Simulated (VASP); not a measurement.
# YSi (Cmcm) in VASP: further runs, part 3 of 3

VASP 6.6.1. The steps go on from the part before.

### Step 5. Relaxation of shape and atoms at fixed volume, PBEsol (19.17 Å³/atom)

File INCAR:

```
PREC     = Accurate       # precision mode
ENCUT    = 500            # plane-wave cutoff, eV
EDIFF    = 1E-7           # SCF threshold, eV
ISMEAR   = 0              # smearing method
SIGMA    = 0.1            # smearing width, eV
LREAL    = False          # projectors in reciprocal space
LASPH    = True           # aspherical terms in the spheres
NELM     = 120            # most SCF steps
ALGO     = Normal         # electronic algorithm
ISIF     = 4              # what is computed and relaxed
LWAVE    = False          # write WAVECAR
LCHARG   = False          # write CHGCAR
GGA      = PS             # functional
IBRION   = 2              # ionic algorithm
NSW      = 50             # ionic steps
EDIFFG   = -0.01          # ionic threshold
GGA_COMPAT= False        
NELMIN   = 4
```

File KPOINTS:

```
Automatic mesh
0
Gamma
  10 10 12
```

File POSCAR:

```
YSi
1.0
    2.0507913565     -5.0656899569      0.0000000000
    2.0507913565      5.0656899569      0.0000000000
    0.0000000000      0.0000000000      3.6910047181
Y Si
2 2
Direct
    0.1410924191      0.8589075809      0.2500000000
    0.8589075809      0.1410924191      0.7500000000
    0.4237261870      0.5762738130      0.2500000000
    0.5762738130      0.4237261870      0.7500000000
```

Potentials or basis: VASP PAW PBE potentials, release 64 (Y_sv, Si).

On the command line:

```console
cat potpaw_PBE.64/Y_sv/POTCAR potpaw_PBE.64/Si/POTCAR > POTCAR
mpirun -np 1 vasp_std > vasp.out
```

OUTCAR:

```text
PREC = Accurate
   ENCUT = 500
   EDIFF = 1E-7
   ISMEAR = 0
   LREAL = False
   LASPH = True
   NELM = 120
   ISIF = 4
   GGA = PS
   IBRION = 2
   NSW = 50
   EDIFFG = -0.01
   NELMIN = 4

 ion  position               nearest neighbor table
   1  0.141  0.859  0.250-   4 2.84   4 2.84   4 2.84   4 2.84   3 2.86   3 3.01   3 3.01   2 3.40
                             2 3.40   2 3.53   2 3.53   2 3.53   2 3.53
   2  0.859  0.141  0.750-   3 2.84   3 2.84   3 2.84   3 2.84   4 2.86   4 3.01   4 3.01   1 3.40
                             1 3.40   1 3.53   1 3.53   1 3.53   1 3.53
   3  0.424  0.576  0.250-   4 2.41   4 2.41   2 2.84   2 2.84   2 2.84   2 2.84   1 2.86   1 3.01
                             1 3.01
   4  0.576  0.424  0.750-   3 2.41   3 2.41   1 2.84   1 2.84   1 2.84   1 2.84   2 2.86   2 3.01
                             2 3.01

  LATTYP: Found a base centered orthorhombic cell.
 ALAT       =     4.1015827130
 B/A-ratio  =     2.4701147393
 C/A-ratio  =     0.8998976679

  Lattice vectors:

 A1 = (   2.0507913565,  -5.0656899569,   0.0000000000)
 A2 = (   2.0507913565,   5.0656899569,   0.0000000000)
 A3 = (   0.0000000000,   0.0000000000,   3.6910047181)

Analysis of symmetry for initial positions (statically):
=====================================================================
 Subroutine PRICEL returns:
 Original cell was already a primitive cell.

 Routine SETGRP: Setting up the symmetry group for a
 base centered orthorhombic supercell.

 Subroutine GETGRP returns: Found  8 space group operations
 (whereof  4 operations were pure point group operations)
 out of a pool of  8 trial point group operations.

The static configuration has the point symmetry C_2h.
 The point group associated with its full space group is D_2h.

Analysis of symmetry for dynamics (positions and initial velocities):
=====================================================================
 Subroutine PRICEL returns:
 Original cell was already a primitive cell.

[... 188 lines left out ...]
 -----------------------------------------------------------------------------------
    total drift:                               -0.000000     -0.000000     -0.000000

  FREE ENERGIE OF THE ION-ELECTRON SYSTEM (eV)
  ---------------------------------------------------
  free  energy   TOTEN  =       -28.6108476289 eV

  energy  without entropy=      -28.5990584746  energy(sigma->0) =      -28.60495305

--------------------------------------- Ionic step        2  -------------------------------------------

 number of electron      30.0000001 magnetization

 Free energy of the ion-electron system (eV)
  ---------------------------------------------------
  ext. energy  EPLUGINS =         0.00000000
  ---------------------------------------------------
  free energy    TOTEN  =       -28.61104814 eV

  energy without entropy =      -28.59927704  energy(sigma->0) =      -28.60516259

 E-fermi :   6.2414     XC(G=0): -10.9625

 val. band max:        6.2396928856   @ k =   0.3000   0.0000   0.1667
 cond. band min:       6.2469887529   @ k =   0.3000   0.3000   0.3333
 fundamental gap:      0.0072958673
 Fermi energy:         6.2414369984

 k-point     1 :       0.0000    0.0000    0.0000
  band No.  band energies     occupation
      1     -35.3812      2.00000
      2     -35.2762      2.00000
      3     -15.8258      2.00000
      4     -15.5484      2.00000
      5     -15.4559      2.00000
      6     -15.4279      2.00000
[... 505 lines left out ...]
      6     -15.3356      2.00000
[... 11 lines left out ...]
     18       8.3013      0.00000
     19       8.5581      0.00000

 [... further k-points ...]

------------------------ aborting loop because EDIFF is reached ----------------------------------------

  FORCE on cell =-STRESS in cart. coord.  units (eV):
  Direction    XX          YY          ZZ          XY          YZ          ZX
  --------------------------------------------------------------------------------------
  -------------------------------------------------------------------------------------
  Total        5.2159364      5.2519528      5.2151670      0.0000000      0.0000000      0.0000000
  in kB      108.9703105    109.7227582    108.9542373      0.0000000      0.0000000      0.0000000
  external PRESSURE =     109.2157686 kB  Pullay stress =       0.0000000 kB

 VOLUME and BASIS-vectors are now :
 -----------------------------------------------------------------------------
  energy-cutoff  :      500.00
  volume of cell :       76.69
      direct lattice vectors                 reciprocal lattice vectors
     2.050465820 -5.064782576 -0.000000000     0.243847030 -0.098720921  0.000000000
     2.050465820  5.064782576  0.000000000     0.243847030  0.098720921  0.000000000
     0.000000000  0.000000000  3.692252077     0.000000000 -0.000000000  0.270837413

 POSITION                                       TOTAL-FORCE (eV/Angst)
 -----------------------------------------------------------------------------------
      2.05047      3.63312      0.92306         0.000000     -0.009928     -0.000000
      2.05047     -3.63312      2.76919         0.000000      0.009928      0.000000
      2.05047      0.77416      0.92306         0.000000     -0.002381     -0.000000
      2.05047     -0.77416      2.76919         0.000000      0.002381      0.000000
 -----------------------------------------------------------------------------------
    total drift:                               -0.000000     -0.000000      0.000000

  FREE ENERGIE OF THE ION-ELECTRON SYSTEM (eV)
  ---------------------------------------------------
  free  energy   TOTEN  =       -28.6110481353 eV

  energy  without entropy=      -28.5992770394  energy(sigma->0) =      -28.60516259

 reached required accuracy - stopping structural energy minimisation
```

OSZICAR:

```text
N       E                     dE             d eps       ncg     rms          rms(c)
DAV:   1     0.122945309314E+03    0.12295E+03   -0.14575E+04  8246   0.146E+03
DAV:   2    -0.199818355618E+02   -0.14293E+03   -0.13882E+03 10118   0.308E+02
DAV:   3    -0.295368122316E+02   -0.95550E+01   -0.94083E+01 14171   0.537E+01
[... 14 lines left out ...]
DAV:   1    -0.286109409093E+02   -0.93228E-04   -0.31912E-02  8441   0.143E+00    0.151E-01
DAV:   2    -0.286110603736E+02   -0.11946E-03   -0.18068E-03  9640   0.289E-01    0.593E-02
DAV:   3    -0.286110486271E+02    0.11747E-04   -0.87554E-05  9878   0.681E-02    0.147E-02
DAV:   4    -0.286110481954E+02    0.43173E-06   -0.77632E-06  9990   0.197E-02    0.943E-03
DAV:   5    -0.286110481353E+02    0.60050E-07   -0.62045E-07 10823   0.601E-03
   2 F= -.28611048E+02 E0= -.28605163E+02  d E =-.200506E-03
```

Wall time 7.9 min (1 thread of AMD EPYC 9755, shared host); peak memory 0.4 GiB.

Results:

```yaml
Free_energy: -28.6110 eV
Energy_gained_by_relaxing: 0.1 meV/atom
Ionic_steps: 2
Pressure_after_relaxing: 10.9 GPa
Largest_force_after_relaxing: 0.010 eV/Å
Band_gap_on_the_k_mesh: zero (bands 15 and 16 overlap by 1.67 eV)
```

Forces on the atoms (eV/Å):
```
Y    0.000 -0.010  0.000
Y    0.000  0.010  0.000
Si   0.000 -0.002  0.000
Si   0.000  0.002  0.000
```

Stress tensor (GPa, compression positive):
```
10.90  0.00  0.00
 0.00 10.97  0.00
 0.00  0.00 10.90
```

Step by step:
```tsv
step	energy change (eV)	largest force (eV/Å)	pressure (GPa)	volume (Å³)
1	0.0000	0.0509	10.94	76.69
2	-0.0002	0.0099	10.92	76.69
```

Final structure:
```
Y Si
1.0
     2.05047   -5.06478    0.00000
     2.05047    5.06478    0.00000
     0.00000    0.00000    3.69225
Y Si
2 2
Cartesian
  2.0505 3.6331 0.9231
  2.0505 -3.6331 2.7692
  2.0505 0.7742 0.9231
  2.0505 -0.7742 2.7692
```

Levels at points of the mesh, in eV from the Fermi level:
```tsv
k point	band 11	band 12	band 13	band 14	band 15	band 16	band 17	band 18	band 19
(0.00, 0.00, 0.00)	-2.72	-2.31	-1.54	-1.48	0.34	1.02	1.96	2.85	2.87
(0.50, 0.00, 0.00)	-4.04	-2.90	-2.39	-1.75	0.43	0.93	1.56	2.58	2.93
(0.50, 0.50, 0.00)	-2.12	-2.04	-1.81	-1.22	-0.69	1.69	1.91	2.40	2.67
(0.00, 0.00, 0.50)	-3.03	-3.03	-2.22	-2.22	-0.92	-0.92	3.61	3.61	4.02
(0.50, 0.00, 0.50)	-3.17	-3.17	-2.12	-2.12	-0.32	-0.32	3.54	3.54	4.16
(0.50, 0.50, 0.50)	-3.85	-3.85	-1.66	-1.66	-0.07	-0.07	1.67	1.67	2.27
```

Caveat: the PAW data sets were made with another functional, which shifts forces and pressure a little.

### Step 6. Summary

| task | cell | k mesh | cutoff (eV) | gap on the mesh (eV) | pressure (GPa) | largest force (eV/Å) |
| --- | --- | --- | --- | --- | --- | --- |
| single point | a = 4.192, b = 10.349, c = 3.823 Å, 8 atoms, atomic positions A | 8 × 4 × 10 | 520 | none | 1.5 | - |
| single point | a = 4.192, b = 10.349, c = 3.831 Å, 8 atoms, atomic positions B | 8 × 4 × 10 | 520 | none | 1.4 | 0.03 |
| relaxation of shape and atoms at fixed volume | relaxed from a = 5.405, b = 5.405, c = 3.651 Å, angles 90.0, 90.0, 135.9°, 4 atoms, atomic positions C | 10 × 10 × 12 | 500 | none | 15.8 | 0.01 |
| relaxation of shape and atoms at fixed volume | relaxed from a = 5.465, b = 5.465, c = 3.691 Å, angles 90.0, 90.0, 135.9°, 4 atoms, atomic positions D | 10 × 10 × 12 | 500 | none | 10.9 | 0.01 |

Alike in all rows: level PBEsol; potentials or basis VASP PAW PBE potentials, release 64 (Y_sv, Si); no spin polarisation; smearing gaussian 0.1 eV.

Caveats: the PAW data sets were made with another functional, which shifts forces and pressure a little.

Absolute energies hang on the potentials; compare differences alone.

The gap in the log of VASP goes by the Fermi energy; the results here count the filled bands.